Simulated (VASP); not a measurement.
# Si2Ni with optB86b-vdW + U: from relaxation to properties, part 2 of 2

What structure and properties does optB86b-vdW + U give Si2Ni, and how near are they to the measured ones? The start is a cell from a database of measured crystal structures.

VASP 6.6.1, plane waves and PAW; the level of theory is named at each step.

Still holding for the runs below: A U on the itinerant d states of such a compound is hard to justify; it moves the bands at the Fermi level.

So far. Step 9 (Bands along the symmetry lines (optB86b-vdW + U)): Of the bands kept, 4 cross the Fermi level on this path. The relaxed cell has a = 5.362 Å (conventional setting).

## Step 10: Density of states (optB86b-vdW + U)

Here the states are counted by energy and projected on the atoms. The mesh is finer than in the run before.

Input file INCAR:

```
SYSTEM = Si2Ni
PREC = Accurate
ENCUT = 400
EDIFF = 1E-06
NELM = 100
ISMEAR = -5
SIGMA = 0.05
LREAL = .FALSE.
ALGO = Normal
GGA = MK
AGGAC = 0
LUSE_VDW = .TRUE.
PARAM1 = 0.1234
PARAM2 = 1
LASPH = .TRUE.
NBANDS = 24
ISPIN = 2
MAGMOM = 0 0 0.01
LDAU = .TRUE.
LDAUTYPE = 2
LDAUL = -1 2
LDAUU = 0 5
LDAUJ = 0 0
LDAUPRINT = 1
LMAXMIX = 4
LORBIT = 11
LWAVE = .FALSE.
LCHARG = .FALSE.
KPAR = 8
NEDOS = 2001
```

Input file POSCAR:

```
Si2Ni
1.0
    0.0000000000      2.6810071447      2.6810071447
    2.6810071447      0.0000000000      2.6810071447
    2.6810071447      2.6810071447      0.0000000000
Si Ni
2 1
Direct
    0.2500000000      0.2500000000      0.2500000000
    0.7500000000      0.7500000000      0.7500000000
    0.0000000000      0.0000000000      0.0000000000
```

Input file KPOINTS:

```
Automatic mesh
0
Gamma
11 11 11
0 0 0
```

The projector-augmented-wave data sets are Si and Ni (PBE family, release 64).

Run with:

```
mpirun -np 8 vasp_std
```

The job ended after 40 s (8 MPI ranks of Intel Xeon Platinum 8488C (Sapphire Rapids), shared host; peak memory 3 GiB).

With tetrahedra the forces and stress of a metal are not exact derivatives of the energy.

This step gave:

- SCF cycles: 15
- irreducible k-points: 56
- free energy (TOTEN): -9.581 eV
- Fermi energy: 10.50 eV
- pressure: 0.3774 GPa
- DOS at the Fermi level: 0.8243 states/eV/cell

The density of states has structure finer than the step of the table below, so its rows give means over 1 eV, whole bins alone (the curve runs from -12.0 to 4.42 eV). Peaks (eV: height): total -5.6: 4.39, -5.3: 5.61, -4.7: 4.18, -4.1: 8.87; Ni d -5.3: 3.30, -4.1: 7.79; Si p -5.6: 0.639, -5.3: 0.731, -4.8: 0.370, 2.5: 0.401; Ni p -5.2: 0.115, -4.0: 0.117, -2.9: 0.165, 2.7: 0.098; Si s -10.6: 0.26, -9.4: 0.321, -8.9: 0.428, 1.1: 0.273.

States under -12.0 eV and over 4.4 eV are left out; both spin channels agree and are summed. The density of states by energy, zero at the Fermi level; means over each step; values in states/eV/cell:

```csv
energy (eV),total,Ni d,Si p,Ni p,Si s,Ni s
-11,0.592,0.0142,0.0283,0.0255,0.192,0.0631
-10,0.689,0.0258,0.0314,0.0468,0.237,0.0427
-9,0.871,0.0856,0.0480,0.0656,0.290,0.0157
-8,0.817,0.183,0.0586,0.0353,0.227,0.0165
-7,0.833,0.243,0.122,0.0251,0.0888,0.0375
-6,1.87,0.898,0.285,0.0436,0.0340,0.0535
-5,3.27,2.06,0.364,0.0692,0.0206,0.0740
-4,4.32,3.54,0.154,0.0594,0.0146,0.0849
-3,1.77,0.965,0.203,0.139,0.0285,0.0380
-2,1.25,0.429,0.221,0.151,0.0297,0.0179
-1,0.664,0.163,0.130,0.0905,0.0305,0.00872
0,0.842,0.301,0.103,0.0471,0.131,0.00843
1,1.36,0.355,0.210,0.0453,0.203,0.0132
2,0.976,0.211,0.181,0.0304,0.0543,0.0311
3,1.57,0.248,0.303,0.0699,0.112,0.0480
```

The finer mesh and the other smearing move the Fermi level by +0.17 eV from the 7×7×7 run, one measure of the sampling error in the zero of the bands above. Of the states within 0.3 eV of the Fermi level, the largest shares in the PAW spheres are Ni d 37 %, Si s 16 % and Si p 12 %. The rest lies in smaller channels or between the spheres.

## Step 11: Optical spectrum (optB86b-vdW + U)

LOPTICS sums transitions from filled to empty bands. NBANDS is raised for it.

INCAR, as its differences from that of step 10:

```diff
@@ -5,3 +5,3 @@
 NELM = 100
-ISMEAR = -5
+ISMEAR = 0
 SIGMA = 0.05
@@ -15,3 +15,3 @@
 LASPH = .TRUE.
-NBANDS = 24
+NBANDS = 33
 ISPIN = 2
@@ -29,2 +29,4 @@
 KPAR = 8
-NEDOS = 2001
+LOPTICS = .TRUE.
+NEDOS = 1500
+CSHIFT = 0.1
```

POSCAR is that of step 10.

KPOINTS is that of step 10.

Run with:

```
mpirun -np 8 vasp_std
```

Wall time 46 s (8 MPI ranks); peak memory 3.6 GiB.

These are independent-particle spectra without excitons or local fields, and fine structure depends on the mesh and on CSHIFT. The intraband (Drude) part is not in this spectrum.

Numbers from this step:

```yaml
scf_cycles: 13
bands: 33
free_energy_toten: -9.579 eV
energy_at_zero_smearing: -9.578 eV
fermi_energy: 10.45 eV
pressure: 0.3531 GPa
```

The imaginary dielectric function, xx has structure finer than the step of the table below, so its rows give means over 1 eV, whole bins alone (the curve runs from 0 to 25.0 eV). Peaks (eV: height): 0.5: 125, 2.5: 35.4.

Table of imaginary dielectric function, xx by photon energy; means over each step:

photon energy (eV), imaginary dielectric function, xx and a bar:
```
        1         29 ##############################
        2         24 #########################
        3         22 #######################
        4         12 ############
        5          9 ##########
        6          9 #########
        7          7 #######
        8          4 ####
        9          3 ###
       10          2 ##
       11          2 ##
       12          1 #
       13          1 #
       14          1 #
       15          1 
       16          1 
       17          0 
       18          0 
       19          0 
       20          0 
       21          0 
       22          0 
       23          0 
       24          0
```

Table of real dielectric function, xx by photon energy:

```csv
photon energy (eV),"real dielectric function, xx"
0,83.0
1,6.49
2,22.6
3,-6.21
4,-6.29
5,1.05
6,-3.18
7,-3.23
8,-3.33
9,-2.81
10,-2.38
11,-1.77
12,-1.36
13,-1.20
14,-0.896
15,-0.613
16,-0.396
17,-0.337
18,-0.191
19,-0.0300
20,0.0684
21,0.160
22,0.239
23,0.292
24,0.341
```

At these settings, which differ from those of the relaxation, the cell is under a pressure of 0.4 GPa.

## Step 12: Zone-centre phonons (optB86b-vdW + U)

Zone-centre modes test whether the atoms sit at a minimum within this cell. IBRION = 6 takes the force constants from differences of forces between displaced cells, so the forces must be tight.

INCAR, as its differences from that of step 11:

```diff
@@ -3,6 +3,6 @@
 ENCUT = 400
-EDIFF = 1E-06
+EDIFF = 1E-08
 NELM = 100
-ISMEAR = 0
-SIGMA = 0.05
+ISMEAR = 1
+SIGMA = 0.2
 LREAL = .FALSE.
@@ -15,3 +15,3 @@
 LASPH = .TRUE.
-NBANDS = 33
+NBANDS = 17
 ISPIN = 2
@@ -29,4 +29,6 @@
 KPAR = 8
-LOPTICS = .TRUE.
-NEDOS = 1500
-CSHIFT = 0.1
+IBRION = 6
+NFREE = 2
+POTIM = 0.015
+ISIF = 2
+NSW = 1
```

POSCAR is that of step 11.

Input file KPOINTS:

```
Automatic mesh
0
Gamma
12 12 12
0 0 0
```

Run with:

```
mpirun -np 8 vasp_std
```

Run time: 3.6 min. Hardware: 8 MPI ranks; peak memory 4.5 GiB; 24 min of CPU time.

The cell holds one magnetic atom, so no antiferromagnetic order fits into it. The last energy, forces, stress and levels in OUTCAR belong to the last displaced cell, not to the cell of POSCAR.

This step gave:

| Quantity | Value |
| --- | --- |
| bands | 17 |
| irreducible k-points | 72 |
| pressure of the cell | 0.5394 GPa |
| largest force of the cell | 0 eV/Å |

The modes at Γ (shares of kinetic energy by element, %):

```csv
mode,frequency (cm⁻¹),symmetry,Si %,Ni %
1,-0.2,acoustic,49,51
2,-0.2,acoustic,49,51
3,-0.2,acoustic,49,51
4,292.8,T1u,51,49
5,292.8,T1u,51,49
6,292.8,T1u,51,49
7,320.4,T2g,100,0
8,320.4,T2g,100,0
9,320.4,T2g,100,0
```

Displacements in mode 5 (292.8 cm⁻¹), the largest set to 1:
```
Si1  0.00  0.00  1.00
Si2  0.00  0.00  1.00
Ni3  0.00  0.00 -0.96
```

Displacements in mode 9 (320.4 cm⁻¹), the largest set to 1:
```
Si1 -0.13 -0.24 -1.00
Si2  0.13  0.24  1.00
Ni3  0.00  0.00  0.00
```

The three acoustic modes lie within 0.2 cm⁻¹ of zero, and all others are real. By the characters of their eigenvectors the optical modes sort into (cm⁻¹) Raman active: T2g 320; infrared active: T1u 293. With a centre of inversion no mode is active in both.

## Step 13: Results

| Property | Result |
| --- | --- |
| relaxed volume | 12.85 Å³/atom |
| relaxed conventional cell a, b, c | 5.362, 5.362, 5.362 Å |
| space group after relaxing, within 0.02 Å | Fm-3m (No. 225) |
| moment of the cell (11×11×11 mesh) | 0 μB |
| band gap | none, a metal |
| DOS at the Fermi level | 0.824 states/eV/cell |
| highest zone-centre mode | 320 cm⁻¹ |

In words: With optB86b-vdW + U, Si2Ni relaxes to 12.85 Å³/atom in space group Fm-3m, comes out as a metal and loses the moments it was started with. Against the listed cell the volume lies -2.4 %. Bands along the symmetry lines (optB86b-vdW + U): Of the bands kept, 4 cross the Fermi level on this path. Zone-centre phonons (optB86b-vdW + U): The highest mode in this list at Γ, 320.4 cm⁻¹, is mostly motion of Si (100 % of the kinetic energy). The k-sampling is coarse for a metal, so the Fermi level, moments, pressures and the shape of the cell carry errors. Only the typed magnetic starts were tried, so the magnetic ground state may differ and with it the other results. Modes at Γ alone can't show that the crystal is stable at other wave vectors. In such a metal, moments, volume and the states at the Fermi level hinge on the chosen U. No search among competing phases was made, and a listed structure need not be the one stable at ambient conditions. All values are for a static lattice at zero temperature.

Computed beside measured:

| quantity | measured | optB86b-vdW, DFT+U |
| --- | --- | --- |
| lattice constant a (Å) | 5.406 | 5.362 (-0.8 %) |

Measured values from arxiv:1602.05840 (2016).

Verdict: The lattice constant a is off by -0.8 %. The magnetic state of these runs (no moments) need not be that of the sample, so the match is not graded. Zero-point motion and thermal expansion are not in the computed lattice constants.

[Lines on the potential files, build, host, timing and source positions are cut from VASP's logs without a mark.]

[Logs are printed without paths, hosts, clocks, repeated set-up lines and the standing remarks that a program may print on its own settings, such as how far it seeks lower states.]

[Hosts, paths, dates, database ids (printed as entryN), source tags and the programs' standing remarks are cut or masked in the printed files.]

[A measured line is paired with the nearest computed mode of its activity, which favours agreement.]

[In band tables of VASP the shares of atoms and orbitals are scaled to a sum of 1 inside the atoms' spheres.]
